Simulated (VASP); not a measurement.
# How precision settings and smearing change a VASP run on SiO2 (Cristobalite)

How sensitive are energy, pressure and forces of SiO2 (Cristobalite) to the precision settings and smearing? The series runs use LDA. The precision settings tried: PREC = Low; PREC = Medium; PREC = Normal; PREC = Single; PREC = Accurate; LREAL = Auto; ADDGRID = .TRUE.; LASPH = .TRUE.. The smearing tried: ISMEAR = 0, SIGMA = 0.01; ISMEAR = 0, SIGMA = 0.05; ISMEAR = 0, SIGMA = 0.1; ISMEAR = 0, SIGMA = 0.2; ISMEAR = 0, SIGMA = 0.5; ISMEAR = 1, SIGMA = 0.01; ISMEAR = 1, SIGMA = 0.05; ISMEAR = 1, SIGMA = 0.1; ISMEAR = 1, SIGMA = 0.2; ISMEAR = 1, SIGMA = 0.5; ISMEAR = -5. The start is a cell from a database of measured crystal structures.

Method: LDA; plane waves and PAW (Si, O), in VASP 6.6.1.

This is a report of a sequence of runs, with most program output left out.

The database entry behind the starting cell lists a temperature of 340 K, so it need not match the best structure at ambient conditions.

**1. The structure**

Symmetry: P4_12_12, No. 92, tetragonal system. Conventional cell: a = 4.982 Å, b = 4.982 Å, c = 6.963 Å, α = 90.00°, β = 90.00°, γ = 90.00°. Nearest to Si lie 4 O at 1.60 to 1.61 Å. Nearest to O lie 2 Si at 1.60 to 1.61 Å. Farther neighbours and most contacts between anions are not listed.

**2. Precision settings: PREC = Low**

PREC sets the FFT grids, and LREAL, ADDGRID and LASPH trade speed for accuracy. LDA, the lowest rung, knows the local density alone.

The input, INCAR:

```
SYSTEM = SiO2
PREC = Low
ENCUT = 520
EDIFF = 1E-06
NELM = 100
ISMEAR = -1
SIGMA = 0.05
LREAL = .FALSE.
ALGO = Normal
GGA = CA
NBANDS = 44
LORBIT = 11
LWAVE = .FALSE.
LCHARG = .FALSE.
KPAR = 4
NCORE = 2
ISIF = 2
```

The input, POSCAR:

```
SiO2
1.0
    4.9820000000      0.0000000000      0.0000000000
    0.0000000000      4.9820000000      0.0000000000
    0.0000000000      0.0000000000      6.9630000000
Si O
4 8
Direct
    0.2989700000      0.2989700000      0.0000000000
    0.2010300000      0.7989700000      0.2500000000
    0.7010300000      0.7010300000      0.5000000000
    0.7989700000      0.2010300000      0.7500000000
    0.2398900000      0.1034700000      0.1781300000
    0.3965300000      0.7398900000      0.4281300000
    0.7601100000      0.8965300000      0.6781300000
    0.6034700000      0.2601100000      0.9281300000
    0.7398900000      0.3965300000      0.5718700000
    0.8965300000      0.7601100000      0.3218700000
    0.2601100000      0.6034700000      0.0718700000
    0.1034700000      0.2398900000      0.8218700000
```

The input, KPOINTS:

```
Automatic mesh
0
Gamma
4 4 3
0 0 0
```

The projector-augmented-wave data sets are Si and O (PBE family, release 64).

On the command line:

```sh
$ mpirun -np 8 vasp_std
```

It took 4.8 s on 8 MPI ranks of AMD EPYC 9R45, shared host; peak memory 0.93 GiB.

The gap is read on the k-mesh alone, so it is an upper bound where the band edges lie off the mesh. The PAW data sets were made with PBE, though LDA sets exist; this is a small mismatch.

A gap read on the k-mesh alone can miss the band edges.

This step gave:

```
SCF cycles                     : 14
electrons                      : 64
bands                          : 44
irreducible k-points           : 12
symmetry operations            : 8
free energy (TOTEN)            : -103.4781 eV
Fermi energy                   : 0.8936 eV
pressure                       : 1.743 GPa
metallic                       : no
valence top at k               : 0, 0, 0
conduction bottom at k         : 0, 0, 0
least direct gap at k          : 0, 0, 0
gap on the k-mesh              : 5.518 eV
least direct gap on the k-mesh : 5.518 eV
```

The series starts at -8.6232 eV an atom and 1.74 GPa, after 14 cycles in 4.8 s.

**3. Precision settings: PREC = Medium**

INCAR: that of step 2 with these lines changed.

```diff
@@ -1,3 +1,3 @@
 SYSTEM = SiO2
-PREC = Low
+PREC = Medium
 ENCUT = 520
```

POSCAR is that of step 2.

KPOINTS is that of step 2.

On the command line:

```sh
$ mpirun -np 8 vasp_std
```

Elapsed: 4.8 s, on 8 MPI ranks; peak memory 1 GiB; 30 s of CPU time.

Against the first of the series the energy moves by +1.34 meV an atom and the pressure by -0.02 GPa, after 14 cycles in 4.8 s.

**4. Precision settings: PREC = Normal**

INCAR: that of step 3 with these lines changed.

```diff
@@ -1,3 +1,3 @@
 SYSTEM = SiO2
-PREC = Medium
+PREC = Normal
 ENCUT = 520
```

POSCAR is that of step 3.

KPOINTS is that of step 3.

On the command line:

```sh
$ mpirun -np 8 vasp_std
```

The job ended after 5 s (8 MPI ranks; peak memory 1.2 GiB).

Against the first of the series the energy moves by +1.38 meV an atom and the pressure by -0.03 GPa, after 14 cycles in 5 s.

**5. Precision settings: PREC = Single**

INCAR: that of step 4 with these lines changed.

```diff
@@ -1,3 +1,3 @@
 SYSTEM = SiO2
-PREC = Normal
+PREC = Single
 ENCUT = 520
```

POSCAR is that of step 4.

KPOINTS is that of step 4.

On the command line:

```sh
$ mpirun -np 8 vasp_std
```

Elapsed: 7.4 s, on 8 MPI ranks; peak memory 1.1 GiB; 48 s of CPU time.

Against the first of the series the energy moves by +1.25 meV an atom and the pressure by -0.02 GPa, after 14 cycles in 7.4 s.

**6. Precision settings: PREC = Accurate**

INCAR: that of step 5 with these lines changed.

```diff
@@ -1,3 +1,3 @@
 SYSTEM = SiO2
-PREC = Single
+PREC = Accurate
 ENCUT = 520
```

POSCAR is that of step 5.

KPOINTS is that of step 5.

On the command line:

```sh
$ mpirun -np 8 vasp_std
```

Elapsed: 8.2 s, on 8 MPI ranks; peak memory 1.3 GiB.

Against the first of the series the energy moves by +1.41 meV an atom and the pressure by -0.03 GPa, after 14 cycles in 8.2 s.

**7. Precision settings: LREAL = Auto**

INCAR: that of step 6 with these lines changed.

```diff
@@ -7,3 +7,3 @@
 SIGMA = 0.05
-LREAL = .FALSE.
+LREAL = Auto
 ALGO = Normal
```

POSCAR is that of step 6.

KPOINTS is that of step 6.

On the command line:

```sh
$ mpirun -np 8 vasp_std
```

Run time: 10 s. Hardware: 8 MPI ranks; peak memory 1.4 GiB; 69 s of CPU time.

Against PREC = Accurate, on which this run builds, the energy moves by -0.42 meV an atom and the pressure by -0.01 GPa, after 14 cycles in 10 s.

**8. Precision settings: ADDGRID on**

INCAR: that of step 7 with these lines changed.

```diff
@@ -7,3 +7,3 @@
 SIGMA = 0.05
-LREAL = Auto
+LREAL = .FALSE.
 ALGO = Normal
@@ -17 +17,2 @@
 ISIF = 2
+ADDGRID = .TRUE.
```

POSCAR is that of step 7.

KPOINTS is that of step 7.

On the command line:

```sh
$ mpirun -np 8 vasp_std
```

Wall time 11 s (8 MPI ranks); peak memory 2.1 GiB; 76 s of CPU time.

Against PREC = Accurate, on which this run builds, the energy stays within 0.01 meV an atom and the pressure within 0.01 GPa, after 14 cycles in 11 s.

**9. Precision settings: LASPH on**

INCAR: that of step 8 with these lines changed.

```diff
@@ -17,2 +17,2 @@
 ISIF = 2
-ADDGRID = .TRUE.
+LASPH = .TRUE.
```

POSCAR is that of step 8.

KPOINTS is that of step 8.

On the command line:

```sh
$ mpirun -np 8 vasp_std
```

Elapsed: 8 s, on 8 MPI ranks; peak memory 1.3 GiB; 53 s of CPU time.

Against PREC = Accurate, on which this run builds, the energy stays within 0.01 meV an atom and the pressure within 0.01 GPa, after 14 cycles in 8 s.

**10. The precision settings series as a table**

This step: convergence of LDA results with the precision; plane waves and PAW (VASP 6.6.1).

Derived from the runs above.

Differences are taken from the run with PREC = Normal. Results of the series, by row:

```
         setting     status  energy less the reference (meV/atom)  pressure (GPa)  largest force difference (meV/Å)  gap (eV)  SCF cycles  wall time (s)
      PREC = Low  converged                                -1.382           1.743                             19.41     5.518          14            4.8
   PREC = Medium  converged                              -0.04066           1.725                             4.113     5.518          14            4.8
   PREC = Normal  converged                                     0           1.717                                 0     5.518          14              5
   PREC = Single  converged                               -0.1272            1.72                             5.149     5.518          14            7.4
 PREC = Accurate  converged                               0.02554           1.714                             1.176     5.518          14            8.2
    LREAL = Auto  converged                                -0.395           1.704                             2.876     5.518          14           10.2
ADDGRID = .TRUE.  converged                               0.02618           1.714                             1.643     5.518          14           11.2
  LASPH = .TRUE.  converged                               0.02293           1.714                             1.166     5.518          14              8
```

**11. Smearing: ISMEAR = 0, SIGMA = 0.01**

This step: LDA; plane waves and PAW (Si, O) (VASP 6.6.1).

With a gap, smearing should do nothing until its tail reaches across the gap.

INCAR: that of step 9 with these lines changed.

```diff
@@ -5,4 +5,4 @@
 NELM = 100
-ISMEAR = -1
-SIGMA = 0.05
+ISMEAR = 0
+SIGMA = 0.01
 LREAL = .FALSE.
@@ -17,2 +17 @@
 ISIF = 2
-LASPH = .TRUE.
```

POSCAR is that of step 9.

KPOINTS is that of step 9.

On the command line:

```sh
$ mpirun -np 8 vasp_std
```

It took 8 s on 8 MPI ranks; peak memory 1.4 GiB; 53 s of CPU time.

This step gave:

```yaml
fermi_energy: -0.1744 eV
```

The series starts at -8.6218 eV an atom and 1.71 GPa, after 14 cycles in 8 s. The entropy term T·S comes to 0.00 meV an atom in size.

**12. Smearing: ISMEAR = 0, SIGMA = 0.05**

INCAR: that of step 11 with these lines changed.

```diff
@@ -6,3 +6,3 @@
 ISMEAR = 0
-SIGMA = 0.01
+SIGMA = 0.05
 LREAL = .FALSE.
```

POSCAR is that of step 11.

KPOINTS is that of step 11.

On the command line:

```sh
$ mpirun -np 8 vasp_std
```

The job ended after 7.8 s (8 MPI ranks; peak memory 1.3 GiB; 53 s of CPU time).

Against the run before the energy at zero width stays within 0.01 meV an atom and the pressure within 0.01 GPa, after 14 cycles in 7.8 s. The entropy term T·S comes to 0.00 meV an atom in size.

**13. Smearing: ISMEAR = 0, SIGMA = 0.1**

INCAR: that of step 12 with these lines changed.

```diff
@@ -6,3 +6,3 @@
 ISMEAR = 0
-SIGMA = 0.05
+SIGMA = 0.1
 LREAL = .FALSE.
```

POSCAR is that of step 12.

KPOINTS is that of step 12.

On the command line:

```sh
$ mpirun -np 8 vasp_std
```

Elapsed: 8.2 s, on 8 MPI ranks; peak memory 1.3 GiB.

Against the run before the energy at zero width stays within 0.01 meV an atom and the pressure within 0.01 GPa, after 14 cycles in 8.2 s. The entropy term T·S comes to 0.00 meV an atom in size.

**14. Smearing: ISMEAR = 0, SIGMA = 0.2**

INCAR: that of step 13 with these lines changed.

```diff
@@ -6,3 +6,3 @@
 ISMEAR = 0
-SIGMA = 0.1
+SIGMA = 0.2
 LREAL = .FALSE.
```

POSCAR is that of step 13.

KPOINTS is that of step 13.

On the command line:

```sh
$ mpirun -np 8 vasp_std
```

Elapsed: 8.2 s, on 8 MPI ranks; peak memory 1.3 GiB.

Against the run before the energy at zero width stays within 0.01 meV an atom and the pressure within 0.01 GPa, after 14 cycles in 8.2 s. The entropy term T·S comes to 0.00 meV an atom in size.

**15. Smearing: ISMEAR = 0, SIGMA = 0.5**

INCAR: that of step 14 with these lines changed.

```diff
@@ -6,3 +6,3 @@
 ISMEAR = 0
-SIGMA = 0.2
+SIGMA = 0.5
 LREAL = .FALSE.
```

POSCAR is that of step 14.

KPOINTS is that of step 14.

On the command line:

```sh
$ mpirun -np 8 vasp_std
```

Wall time 8.2 s (8 MPI ranks); peak memory 1.3 GiB.

Against the run before the energy at zero width stays within 0.01 meV an atom and the pressure within 0.01 GPa, after 14 cycles in 8.2 s. The entropy term T·S comes to 0.00 meV an atom in size.

**16. Smearing: ISMEAR = 1, SIGMA = 0.01**

INCAR: that of step 15 with these lines changed.

```diff
@@ -5,4 +5,4 @@
 NELM = 100
-ISMEAR = 0
-SIGMA = 0.5
+ISMEAR = 1
+SIGMA = 0.01
 LREAL = .FALSE.
```

POSCAR is that of step 15.

KPOINTS is that of step 15.

On the command line:

```sh
$ mpirun -np 8 vasp_std
```

Run time: 8 s. Hardware: 8 MPI ranks; peak memory 1.3 GiB; 53 s of CPU time.

Methfessel-Paxton smearing is not meant for a cell with a gap.

Against the first of the series the energy at zero width stays within 0.01 meV an atom and the pressure within 0.01 GPa, after 14 cycles in 8 s. The entropy term T·S comes to 0.00 meV an atom in size.

**17. Smearing: ISMEAR = 1, SIGMA = 0.05**

INCAR: that of step 16 with these lines changed.

```diff
@@ -6,3 +6,3 @@
 ISMEAR = 1
-SIGMA = 0.01
+SIGMA = 0.05
 LREAL = .FALSE.
```

POSCAR is that of step 16.

KPOINTS is that of step 16.

On the command line:

```sh
$ mpirun -np 8 vasp_std
```

Run time: 8 s. Hardware: 8 MPI ranks; peak memory 1.3 GiB.

Against the run before the energy at zero width stays within 0.01 meV an atom and the pressure within 0.01 GPa, after 14 cycles in 8 s. The entropy term T·S comes to 0.01 meV an atom in size.

**18. Smearing: ISMEAR = 1, SIGMA = 0.1**

INCAR: that of step 17 with these lines changed.

```diff
@@ -6,3 +6,3 @@
 ISMEAR = 1
-SIGMA = 0.05
+SIGMA = 0.1
 LREAL = .FALSE.
```

POSCAR is that of step 17.

KPOINTS is that of step 17.

On the command line:

```sh
$ mpirun -np 8 vasp_std
```

Elapsed: 8.2 s, on 8 MPI ranks; peak memory 1.3 GiB.

Against the run before the energy at zero width stays within 0.01 meV an atom and the pressure within 0.01 GPa, after 14 cycles in 8.2 s. The entropy term T·S comes to 0.04 meV an atom in size.

**19. Smearing: ISMEAR = 1, SIGMA = 0.2**

INCAR: that of step 18 with these lines changed.

```diff
@@ -6,3 +6,3 @@
 ISMEAR = 1
-SIGMA = 0.1
+SIGMA = 0.2
 LREAL = .FALSE.
```

POSCAR is that of step 18.

KPOINTS is that of step 18.

On the command line:

```sh
$ mpirun -np 8 vasp_std
```

The job ended after 8 s (8 MPI ranks; peak memory 1.3 GiB).

Against the run before the energy at zero width moves by +0.08 meV an atom and the pressure by -0.01 GPa, after 14 cycles in 8 s. The entropy term T·S comes to 1.73 meV an atom in size.

**20. Smearing: ISMEAR = 1, SIGMA = 0.5**

INCAR: that of step 19 with these lines changed.

```diff
@@ -6,3 +6,3 @@
 ISMEAR = 1
-SIGMA = 0.2
+SIGMA = 0.5
 LREAL = .FALSE.
```

POSCAR is that of step 19.

KPOINTS is that of step 19.

On the command line:

```sh
$ mpirun -np 8 vasp_std
```

Wall time 8.2 s (8 MPI ranks); peak memory 1.3 GiB; 54 s of CPU time.

Against the run before the energy at zero width moves by +1.45 meV an atom and the pressure by -0.06 GPa, after 14 cycles in 8.2 s. The entropy term T·S comes to 10.82 meV an atom in size.

**21. Smearing: ISMEAR = -5**

INCAR: that of step 20 with these lines changed.

```diff
@@ -5,4 +5,4 @@
 NELM = 100
-ISMEAR = 1
-SIGMA = 0.5
+ISMEAR = -5
+SIGMA = 0.05
 LREAL = .FALSE.
```

POSCAR is that of step 20.

KPOINTS is that of step 20.

On the command line:

```sh
$ mpirun -np 8 vasp_std
```

Elapsed: 8 s, on 8 MPI ranks; peak memory 1.4 GiB; 54 s of CPU time.

Against the first of the series the energy at zero width stays within 0.01 meV an atom and the pressure within 0.01 GPa, after 14 cycles in 8 s.

**22. The smearing series as a table**

This step: convergence of LDA results with the smearing; plane waves and PAW (VASP 6.6.1).

No new run; the numbers come from the runs before.

Differences are taken from the run with ISMEAR = 0, SIGMA = 0.01. Results of the series, by row:

```
                 setting     status  energy less the reference (meV/atom)  pressure (GPa)  largest force difference (meV/Å)  gap (eV)  SCF cycles  wall time (s)
ISMEAR = 0, SIGMA = 0.01  converged                                     0           1.714                                 0     5.518          14              8
ISMEAR = 0, SIGMA = 0.05  converged                                     0           1.714                                 0     5.518          14            7.8
 ISMEAR = 0, SIGMA = 0.1  converged                                     0           1.714                                 0     5.518          14            8.2
 ISMEAR = 0, SIGMA = 0.2  converged                                     0           1.714                                 0     5.518          14            8.2
 ISMEAR = 0, SIGMA = 0.5  converged                                     0           1.714                                 0     5.518          14            8.2
ISMEAR = 1, SIGMA = 0.01  converged                                     0           1.714                                 0     5.518          14              8
ISMEAR = 1, SIGMA = 0.05  converged                              0.003354           1.714                                 0     5.518          14              8
 ISMEAR = 1, SIGMA = 0.1  converged                              -7.34e-4           1.714                             0.229     5.518          14            8.2
 ISMEAR = 1, SIGMA = 0.2  converged                               0.08054           1.705                             3.494      5.52          14              8
 ISMEAR = 1, SIGMA = 0.5  converged                                 1.534           1.649                             13.45     5.525          14            8.2
             ISMEAR = -5  converged                                     0           1.714                                 0     5.518          14              8
```

**23. What came out**

- spread of the pressure over the precision settings: 0.0393 GPa
- spread of the energy over the precision settings: 1.41 meV/atom
- spread of the pressure over the smearing: 0.0652 GPa
- spread of the energy over the smearing: 1.53 meV/atom

In words: Among the precision settings, PREC = Low moves the energy most against PREC = Accurate (-1.4 meV an atom), and PREC = Low the pressure (+0.03 GPa). The fastest converged run is PREC = Low, at 4.8 s against 8.2 s; on a shared host such times are rough. LREAL = Auto is slower here: projection in real space pays only in large cells. LASPH acts on gradient terms inside the spheres, which LDA lacks, so this test can't show its weight. The usual rule keeps the entropy term T·S under 1 meV an atom, which holds up to a width of 0.5 eV for Gaussian and 0.1 eV for first-order Methfessel-Paxton. Farthest in energy from the narrowest smearing lies ISMEAR = 1, SIGMA = 0.5 (+1.5 meV an atom, -0.07 GPa, 13.4 meV/Å in forces). Methfessel-Paxton smearing is made for metals and can give negative occupations at band edges.

[Lines on the potential files, build, host, timing and source positions are cut from VASP's logs without a mark.]

[Logs are printed without paths, hosts, clocks, repeated set-up lines and the standing remarks that a program may print on its own settings, such as how far it seeks lower states.]

[Hosts, paths, dates, database ids (printed as entryN), source tags and the programs' standing remarks are cut or masked in the printed files.]

[A measured line is paired with the nearest computed mode of its activity, which favours agreement.]

[In band tables of VASP the shares of atoms and orbitals are scaled to a sum of 1 inside the atoms' spheres.]
